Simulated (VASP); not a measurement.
# Core-hole spectrum of TiS, part 2 of 2

Aim: an X-ray absorption edge of TiS by the supercell core-hole method. The cell has space group P-6m2, a computed entry that need not be the common form of this compound. The start is a computed cell from the Materials Project.

VASP 6.6.1, plane waves and PAW; the level of theory is named at each step.

Still holding for the runs below: This run has no spin polarisation, although Ti can carry a moment. The k-mesh is coarse for a metal.

So far: Starting point; Supercell without a hole.

## Step 3: L2,3 edge, Wyckoff site Ti e, full hole, excited electron kept

This step: supercell core-hole method, LDA, full hole, excited electron kept, no spin polarisation; plane waves and PAW (Ti_sv, Ti_sv, S) (VASP 6.6.1).

One core electron of the first atom, a species of its own in POSCAR, is moved to the lowest empty state, so the cell stays neutral. NBANDS covers the range above the edge.

The input, INCAR:

```
SYSTEM = TiS
PREC = Accurate
ENCUT = 400
EDIFF = 1E-06
NELM = 100
ISMEAR = 0
SIGMA = 0.05
LREAL = .FALSE.
ALGO = Normal
GGA = CA
NBANDS = 160
LASPH = .TRUE.
LWAVE = .FALSE.
LCHARG = .FALSE.
KPAR = 4
ICORELEVEL = 2
CLNT = 1
CLN = 2
CLL = 1
CLZ = 1
CH_LSPEC = .TRUE.
CH_NEDOS = 1500
CH_SIGMA = 0.5
```

The input, POSCAR:

```
TiS
1.0
    4.9007561722      2.8294528953      0.0000000000
    0.0000000001     -5.6589057906      0.0000000000
    0.0000000000      0.0000000000     -6.4341242200
Ti Ti S
1 5 6
Direct
    0.6666666667      0.6666666667      0.5000000000
    0.6666666667      0.6666666667      0.0000000000
    0.3333333334      0.0000000000      0.5000000000
    0.3333333334      0.0000000000      0.0000000000
    0.0000000000      0.3333333334      0.5000000000
    0.0000000000      0.3333333334      0.0000000000
    0.3333333333      0.6666666667      0.2500000000
    0.3333333333      0.6666666667      0.7500000000
    0.0000000000      0.0000000000      0.2500000000
    0.0000000000      0.0000000000      0.7500000000
    0.6666666667      0.3333333333      0.2500000000
    0.6666666667      0.3333333333      0.7500000000
```

The input, KPOINTS:

```
Automatic mesh
0
Gamma
4 4 3
0 0 0
```

PAW data sets: Ti_sv, Ti_sv and S (PBE family, release 64).

Run with:

```
> mpirun -np 8 vasp_std
```

What it wrote:

```text
[banner, memory and clock lines left out]
running    8 mpi-ranks, on    1 nodes
 distrk:  each k-point on    2 cores,    4 groups
 distr:  one band on    1 cores,    2 groups

 POSCAR found type information on POSCAR TiTiS
 POSCAR found :  3 types and      12 ions
|                                                                             |
|           W    W    AA    RRRRR   N    N  II  N    N   GGGG   !!!           |
|           W    W   A  A   R    R  NN   N  II  NN   N  G    G  !!!           |
|           W    W  A    A  R    R  N N  N  II  N N  N  G       !!!           |
|           W WW W  AAAAAA  RRRRR   N  N N  II  N  N N  G  GGG   !            |
|           WW  WW  A    A  R   R   N   NN  II  N   NN  G    G                |
|           W    W  A    A  R    R  N    N  II  N    N   GGGG   !!!           |
|                                                                             |
|     For optimal performance we recommend to set                             |
|       NCORE = 2 up to number-of-cores-per-socket                            |
|     NCORE specifies how many cores store one orbital (NPAR=cpu/NCORE).      |
|     This setting can greatly improve the performance of VASP for DFT.       |
|     The default, NCORE=1 might be grossly inefficient on modern             |
|     multi-core architectures or massively parallel machines. Do your        |
|     Unfortunately you need to use the default for GW and RPA                |
|     calculations (for HF NCORE is supported but not extensively tested      |
|     yet).                                                                   |
|                                                                             |

 [... a notice as in an earlier step ...]

 LDA part: xc-table for (Slater(with rela. corr.)+CA(PZ))
 , standard interpolation
 POSCAR, INCAR and KPOINTS ok, starting setup
 FFT: planning ... GRIDC
 FFT: planning ... GRID_SOFT
 FFT: planning ... GRID
 WAVECAR not read
 entering main loop
       N       E                     dE             d eps       ncg     rms          rms(c)
DAV:   1     0.916467440840E+03    0.91647E+03   -0.31109E+04  2560   0.668E+02
DAV:   2    -0.213936343617E+03   -0.11304E+04   -0.10314E+04  2560   0.229E+02
DAV:   3    -0.374282720990E+03   -0.16035E+03   -0.15177E+03  2976   0.892E+01
DAV:   4    -0.391486417739E+03   -0.17204E+02   -0.16489E+02  3768   0.230E+01
DAV:   5    -0.391999548700E+03   -0.51313E+00   -0.51262E+00  3024   0.409E+00    0.601E+01
DAV:   6    -0.463513826963E+03   -0.71514E+02   -0.48303E+02  2968   0.922E+01    0.486E+01
DAV:   7    -0.385873726161E+03    0.77640E+02   -0.25048E+01  3272   0.403E+01    0.293E+01
DAV:   8    -0.376281543796E+03    0.95922E+01   -0.59671E+00  3072   0.587E+00    0.253E+01
DAV:   9    -0.371274365477E+03    0.50072E+01   -0.54915E-01  3584   0.385E+00    0.238E+01
DAV:  10    -0.363343185735E+03    0.79312E+01   -0.42019E+00  3256   0.125E+01    0.315E+01
DAV:  11    -0.356426240928E+03    0.69169E+01   -0.17449E+01  3032   0.907E+00    0.725E+00
DAV:  12    -0.356468411618E+03   -0.42171E-01   -0.43190E-01  3184   0.214E+00    0.698E+00
DAV:  13    -0.356575101725E+03   -0.10669E+00   -0.14292E-01  3448   0.179E+00    0.710E+00
DAV:  14    -0.356707270455E+03   -0.13217E+00   -0.20909E+00  3040   0.363E+00    0.678E+00
DAV:  15    -0.356360666144E+03    0.34660E+00   -0.55960E-01  2960   0.255E+00    0.403E+00
DAV:  16    -0.356252030427E+03    0.10864E+00   -0.20945E-01  2952   0.111E+00    0.902E-01
DAV:  17    -0.356259969890E+03   -0.79395E-02   -0.10252E-02  3256   0.284E-01    0.132E+00
DAV:  18    -0.356254473647E+03    0.54962E-02   -0.49651E-02  3120   0.469E-01    0.104E+00
DAV:  19    -0.356248948593E+03    0.55251E-02   -0.22582E-02  2976   0.335E-01    0.560E-01
DAV:  20    -0.356246659078E+03    0.22895E-02   -0.42157E-03  2920   0.157E-01    0.133E-01
DAV:  21    -0.356246549155E+03    0.10992E-03   -0.14085E-04  3032   0.248E-02    0.623E-02
DAV:  22    -0.356246522662E+03    0.26493E-04   -0.21997E-05  3120   0.121E-02    0.134E-02
DAV:  23    -0.356246521963E+03    0.69853E-06   -0.24775E-06  2920   0.334E-03
   1 F= -.35624652E+03 E0= -.35624204E+03  d E =-.896356E-02
 Starting Core_Hole_Spec
 Ending Core_Hole_Spec
```

The job ended after 82 s (8 MPI ranks of Intel Xeon Platinum 8175M at 2.50GHz (Skylake/Cascade Lake), shared host; peak memory 1.8 GiB).

Parts of OUTCAR (step 3):

```text
 Found      8 irreducible k-points:

   k-points           NKPTS =      8   k-points in BZ     NKDIM =      8   number of bands    NBANDS=    160

   NELECT =     109.0000    total number of electrons

 the core state eigenenergies are
   1-  1s  -4927.5365  2s   -559.1314  2p   -471.6774
   2-  1s  -4854.0850  2s   -522.3902  2p   -429.7086
   3-  1s  -4854.1518  2s   -522.4563  2p   -429.7748
   4-  1s  -4854.0070  2s   -522.3128  2p   -429.6311
   5-  1s  -4854.1518  2s   -522.4563  2p   -429.7748
   6-  1s  -4854.0070  2s   -522.3128  2p   -429.6311
   7-  1s  -2390.9371  2s   -197.0949  2p   -141.8571
   8-  1s  -2390.9371  2s   -197.0949  2p   -141.8571
   9-  1s  -2390.9371  2s   -197.0949  2p   -141.8571
  10-  1s  -2390.9371  2s   -197.0949  2p   -141.8571
  11-  1s  -2390.9371  2s   -197.0949  2p   -141.8571
  12-  1s  -2390.9371  2s   -197.0949  2p   -141.8571

 E-fermi :   9.5281

 k-point     1 :       0.0000    0.0000    0.0000
  band No.  band energies     occupation
    ...
     51       9.0936      2.00000
     52       9.2558      2.00000
     53       9.2558      2.00000
     54       9.3248      2.00000
     55       9.3248      2.00000
     56       9.8846      0.00000
     57       9.8846      0.00000
     58      10.0056      0.00000
     59      10.4127      0.00000
     60      10.4127      0.00000
    ...

 k-point     2 :       0.2500    0.0000    0.0000
  band No.  band energies     occupation
    ...
     53       8.9985      2.00000
     54       9.0970      2.00000
     55       9.4953      1.64683
     56       9.5364      0.81482
     57       9.5493      0.54920
     58      10.1451      0.00000
     59      10.3486      0.00000
     60      10.7098      0.00000
     61      10.7664      0.00000
     62      10.8129      0.00000
    ...

  Total      -11.2619267    -11.2619267    -14.3530972      0.0000000     -0.0000000      0.0000000
  in kB     -101.1202833   -101.1202833   -128.8757503      0.0000000     -0.0000000      0.0000000
  external PRESSURE =    -110.3721056 kB  Pullay stress =       0.0000000 kB

 POSITION                                       TOTAL-FORCE (eV/Angst)
 -----------------------------------------------------------------------------------
      3.26717     -1.88630     -3.21706         0.000000      0.000000     -0.000000
      3.26717     -1.88630      0.00000         0.000000      0.000000     -0.000000
      1.63359      0.94315     -3.21706         0.000000      0.000000     -0.000000
      1.63359      0.94315      0.00000         0.000000      0.000000     -0.000000
      0.00000     -1.88630     -3.21706         0.000000      0.000000     -0.000000
      0.00000     -1.88630      0.00000         0.000000      0.000000     -0.000000
      1.63359     -2.82945     -1.60853         0.100782      0.058187     -0.125356
      1.63359     -2.82945     -4.82559         0.100782      0.058187      0.125356
      0.00000      0.00000     -1.60853        -0.100782      0.058187     -0.125356
      0.00000      0.00000     -4.82559        -0.100782      0.058187      0.125356
      3.26717      0.00000     -1.60853         0.000000     -0.116373     -0.125356
      3.26717      0.00000     -4.82559         0.000000     -0.116373      0.125356
 -----------------------------------------------------------------------------------
    total drift:                                0.000016     -0.000009      0.000001

  FREE ENERGIE OF THE ION-ELECTRON SYSTEM (eV)
  ---------------------------------------------------
  free  energy   TOTEN  =      -356.2465219633 eV

  energy  without entropy=     -356.2375584081  energy(sigma->0) =     -356.24204019

[... 8 parts as in an earlier step ...]

[... 4 further parts left out ...]
```

Numbers from this step:

| Item | Value |
| --- | --- |
| free energy (TOTEN) | -356.2465 eV |
| energy at zero smearing | -356.2420 eV |
| pressure | -11.04 GPa |

The imaginary dielectric function times 10^5 has structure finer than the step of the table below, so its rows give means over 2 eV, whole bins alone (the curve runs from 446 to 491 eV). Peaks (eV: height): xx 451.1: 743; zz 451.0: 830.

Smoothed further by a Gaussian, to a width of roughly 1 to 1.2 eV in all; heights scale with one over the cell volume; the energy axis is the program's own, and the fall at its high end is where NBANDS ends. Imaginary dielectric function times 10^5 against photon energy; means over each step:

| photon energy (eV) | xx | zz |
| --- | --- | --- |
| 448 | 1.17 | 1.20 |
| 450 | 348 | 391 |
| 452 | 466 | 486 |
| 454 | 69.4 | 70.4 |
| 456 | 52.1 | 28.6 |
| 458 | 63.4 | 58.3 |
| 460 | 48.0 | 59.1 |
| 462 | 34.6 | 33.4 |
| 464 | 35.8 | 34.2 |
| 466 | 26.2 | 29.4 |
| 468 | 32.4 | 26.2 |
| 470 | 44.2 | 40.5 |
| 472 | 29.7 | 29.4 |
| 474 | 29.3 | 28.9 |
| 476 | 29.1 | 35.5 |
| 478 | 25.3 | 21.6 |
| 480 | 1.35 | 1.73 |
| 482 | 0 | 0 |

The smoothed xx curve reaches a tenth of its top at about 449 eV.

## Step 4: L2,3 edge, Wyckoff site Ti e, no hole

This step: supercell core-hole method, LDA, no hole, no spin polarisation; plane waves and PAW (Ti_sv, Ti_sv, S) (VASP 6.6.1).

With CLZ = 0 the final states feel no hole, which shows what the hole does. NBANDS covers the range above the edge.

INCAR, as its differences from that of step 3:

```diff
@@ -19,3 +19,3 @@
 CLL = 1
-CLZ = 1
+CLZ = 0
 CH_LSPEC = .TRUE.
```

POSCAR is that of step 3.

KPOINTS is that of step 3.

Run with:

```
> mpirun -np 8 vasp_std
```

What it wrote:

```text
[banner, memory and clock lines left out]
running    8 mpi-ranks, on    1 nodes
 distrk:  each k-point on    2 cores,    4 groups
 distr:  one band on    1 cores,    2 groups

 POSCAR found type information on POSCAR TiTiS
 POSCAR found :  3 types and      12 ions
 [... a notice as in an earlier step ...]

 [... a notice as in an earlier step ...]

 LDA part: xc-table for (Slater(with rela. corr.)+CA(PZ))
 , standard interpolation
 POSCAR, INCAR and KPOINTS ok, starting setup
 FFT: planning ... GRIDC
 FFT: planning ... GRID_SOFT
 FFT: planning ... GRID
 WAVECAR not read
 entering main loop
       N       E                     dE             d eps       ncg     rms          rms(c)
DAV:   1     0.119460376764E+04    0.11946E+04   -0.30432E+04  2560   0.657E+02
DAV:   2     0.643876013160E+02   -0.11302E+04   -0.10300E+04  2560   0.227E+02
DAV:   3    -0.975246171288E+02   -0.16191E+03   -0.15330E+03  3032   0.879E+01
DAV:   4    -0.110675644118E+03   -0.13151E+02   -0.12572E+02  3632   0.212E+01
DAV:   5    -0.110927108156E+03   -0.25146E+00   -0.25117E+00  3048   0.313E+00    0.309E+01
DAV:   6    -0.100104262809E+03    0.10823E+02   -0.52732E+00  3152   0.191E+01    0.986E+00
DAV:   7    -0.998104975773E+02    0.29377E+00   -0.17417E+00  3280   0.482E+00    0.729E+00
DAV:   8    -0.997429049428E+02    0.67593E-01   -0.18602E-01  3368   0.169E+00    0.201E+00
DAV:   9    -0.997227569339E+02    0.20148E-01   -0.45178E-02  3048   0.119E+00    0.803E-01
DAV:  10    -0.997234496919E+02   -0.69276E-03   -0.49754E-03  3224   0.449E-01    0.298E-01
DAV:  11    -0.997228839655E+02    0.56573E-03   -0.45384E-03  3400   0.385E-01    0.224E-01
DAV:  12    -0.997221172409E+02    0.76672E-03   -0.11496E-03  3360   0.208E-01    0.904E-02
DAV:  13    -0.997220657598E+02    0.51481E-04   -0.26468E-04  3280   0.765E-02    0.807E-02
DAV:  14    -0.997220559401E+02    0.98197E-05   -0.33037E-05  3192   0.259E-02    0.450E-02
DAV:  15    -0.997220548800E+02    0.10602E-05   -0.96107E-06  3608   0.164E-02    0.162E-02
DAV:  16    -0.997220539068E+02    0.97314E-06   -0.26904E-06  2800   0.781E-03
   1 F= -.99722054E+02 E0= -.99720517E+02  d E =-.307371E-02
 Starting Core_Hole_Spec
 Ending Core_Hole_Spec
```

Wall time 55 s (8 MPI ranks); peak memory 1.7 GiB.

OUTCAR, selected parts (step 4):

```text
 Found      8 irreducible k-points:

   NELECT =     108.0000    total number of electrons

 the core state eigenenergies are
   1-  1s  -4853.9338  2s   -522.2458  2p   -429.5635
   2-  1s  -4853.9338  2s   -522.2459  2p   -429.5635
   3-  1s  -4853.9335  2s   -522.2457  2p   -429.5634
   4-  1s  -4853.9338  2s   -522.2459  2p   -429.5636
   5-  1s  -4853.9335  2s   -522.2457  2p   -429.5634
   6-  1s  -4853.9338  2s   -522.2459  2p   -429.5636
   7-  1s  -2390.7341  2s   -196.9209  2p   -141.6803
   8-  1s  -2390.7341  2s   -196.9209  2p   -141.6803
   9-  1s  -2390.7341  2s   -196.9208  2p   -141.6803
  10-  1s  -2390.7341  2s   -196.9208  2p   -141.6803
  11-  1s  -2390.7341  2s   -196.9209  2p   -141.6803
  12-  1s  -2390.7341  2s   -196.9209  2p   -141.6803

 E-fermi :   9.5279

 k-point     1 :       0.0000    0.0000    0.0000
  band No.  band energies     occupation
    ...
     49       7.4274      2.00000
     50       9.4324      1.99309
     51       9.4324      1.99309
     52       9.4892      1.72602
     53       9.4892      1.72601
     54       9.5702      0.23164
     55       9.5702      0.23164
     56      10.1281      0.00000
     57      10.1281      0.00000
     58      10.6666      0.00000
    ...

 k-point     2 :       0.2500    0.0000    0.0000
  band No.  band energies     occupation
    ...
     50       8.9677      2.00000
     51       9.0185      2.00000
     52       9.1472      2.00000
     53       9.1473      2.00000
     54       9.3230      2.00000
     55       9.7940      0.00000
     56       9.8450      0.00000
     57       9.8943      0.00000
     58      10.4620      0.00000
     59      10.7032      0.00000
    ...

  Total       -8.9972893     -8.9972893    -11.0327924      0.0000000     -0.0000000      0.0000000
  in kB      -80.7862162    -80.7862162    -99.0628979      0.0000000     -0.0000000      0.0000000
  external PRESSURE =     -86.8784434 kB  Pullay stress =       0.0000000 kB

 POSITION                                       TOTAL-FORCE (eV/Angst)
 -----------------------------------------------------------------------------------
      3.26717     -1.88630     -3.21706        -0.000000      0.000000     -0.000000
      3.26717     -1.88630      0.00000        -0.000000      0.000000     -0.000000
      1.63359      0.94315     -3.21706        -0.000000     -0.000000     -0.000000
      1.63359      0.94315      0.00000         0.000000      0.000000     -0.000000
      0.00000     -1.88630     -3.21706        -0.000000     -0.000000     -0.000000
      0.00000     -1.88630      0.00000        -0.000000     -0.000000     -0.000000
      1.63359     -2.82945     -1.60853        -0.000017     -0.000010      0.000062
      1.63359     -2.82945     -4.82559        -0.000017     -0.000010     -0.000062
      0.00000      0.00000     -1.60853         0.000017     -0.000010      0.000062
      0.00000      0.00000     -4.82559         0.000017     -0.000010     -0.000062
      3.26717      0.00000     -1.60853        -0.000000      0.000019      0.000062
      3.26717      0.00000     -4.82559        -0.000000      0.000019     -0.000062
 -----------------------------------------------------------------------------------
    total drift:                                0.000001     -0.000001      0.000001

  FREE ENERGIE OF THE ION-ELECTRON SYSTEM (eV)
  ---------------------------------------------------
  free  energy   TOTEN  =       -99.7220539068 eV

  energy  without entropy=      -99.7189801930  energy(sigma->0) =      -99.72051705

[... 9 parts as in an earlier step ...]

[... 4 further parts left out ...]
```

Numbers from this step:

```yaml
free_energy_toten: -99.7221 eV
energy_at_zero_smearing: -99.7205 eV
pressure: -8.688 GPa
```

Smoothed further by a Gaussian, to a width of roughly 1 to 1.2 eV in all; heights scale with one over the cell volume; the energy axis is the program's own, and the fall at its high end is where NBANDS ends. Table of imaginary dielectric function times 10^5 by photon energy; read off at these points:

| photon energy (eV) | xx | zz |
| --- | --- | --- |
| 448.0 | 0.00125 | 7.4e-4 |
| 449.0 | 1.41 | 0.916 |
| 450.0 | 68.5 | 55.4 |
| 451.0 | 314 | 311 |
| 452.0 | 637 | 683 |
| 452.2 | 659 | 707 |
| 453.0 | 449 | 479 |
| 454.0 | 169 | 206 |
| 455.0 | 54.2 | 39.4 |
| 456.0 | 60.8 | 27.5 |
| 457.0 | 86.5 | 66.2 |
| 458.0 | 92.2 | 75.1 |
| 459.0 | 62.5 | 66.8 |
| 460.0 | 70.8 | 93.1 |
| 461.0 | 47.9 | 53.6 |
| 462.0 | 40.0 | 38.8 |
| 463.0 | 47.7 | 44.4 |
| 464.0 | 48.9 | 42.9 |
| 465.0 | 34.6 | 41.2 |
| 466.0 | 32.2 | 36.8 |
| 467.0 | 30.6 | 33.7 |
| 468.0 | 28.9 | 24.8 |
| 469.0 | 55.6 | 39.9 |
| 470.0 | 52.5 | 46.7 |
| 471.0 | 47.4 | 51.1 |
| 472.0 | 36.2 | 35.0 |
| 473.0 | 31.6 | 30.1 |
| 474.0 | 39.5 | 35.6 |
| 475.0 | 26.4 | 32.3 |
| 476.0 | 31.0 | 39.8 |
| 477.0 | 43.4 | 47.8 |
| 478.0 | 34.2 | 26.4 |
| 479.0 | 8.66 | 6.96 |
| 480.0 | 0.830 | 1.34 |
| 481.0 | 0.00652 | 0.0124 |

The smoothed xx curve reaches a tenth of its top at about 450 eV.

## Step 5: Summary

This step: supercell core-hole method, LDA; plane waves and PAW (VASP 6.6.1).

Derived from the runs above.

Core-hole runs:

| site | hole | cost (core minutes) |
| --- | --- | --- |
| Ti e | full hole, excited electron kept | 10.93 |
| Ti e | no hole | 7.33 |

## Step 6: Outcome

* L2,3 edge of Ti e, full hole, excited electron kept: xx reaches a tenth of its top at 449.46 eV on the program's axis; share within the next 5 eV of the next 20 eV: 73 %
* L2,3 edge of Ti e, no hole: xx reaches a tenth of its top at 449.99 eV on the program's axis; share within the next 5 eV of the next 20 eV: 67 %

**Reading.** The Ti L2,3 edge, for light polarised along x, reaches a tenth of its top at 449.46 eV on the program's axis. That mark passes over any weaker pre-edge, and only dipole transitions enter. The electron from the core stays in the cell and fills some of the lowest empty states. Whether the program still counts those as final states wasn't checked, so features at and just under the onset are in doubt. Share of the first 20 eV of absorption that lies within 5 eV of the onset: 67 % with no hole and 73 % with full hole, excited electron kept. The hole draws weight to the edge. One site of the element was run (Wyckoff letter e). With 12 atoms and a 4×4×3 mesh the peak shapes still carry the imprint of the mesh, and the holes are close enough to feel one another. The fall at the high end is where NBANDS ends. The method knows neither the spin-orbit splitting of the core shell nor multiplets, so the measured edge has more structure. The other core electrons stay frozen, so neither the program's energy axis nor the change of TOTEN is an excitation energy; spectra are aligned at the onset when set beside measurement. The given cell is kept, although it stands at -8.7 GPa at LDA and ENCUT = 400 eV, which holds the mismatch of the given cell with this functional and any basis-set error. Not tabulated here, as repeats of values shown or as unfit to read for their mesh, reference level or band range: core levels (L2,3 edge).

[Lines on the potential files, build, host, timing and source positions are cut from VASP's logs without a mark.]

[Logs are printed without paths, hosts, clocks, repeated set-up lines and the standing remarks that a program may print on its own settings, such as how far it seeks lower states.]

[Hosts, paths, dates, database ids (printed as entryN), source tags and the programs' standing remarks are cut or masked in the printed files.]
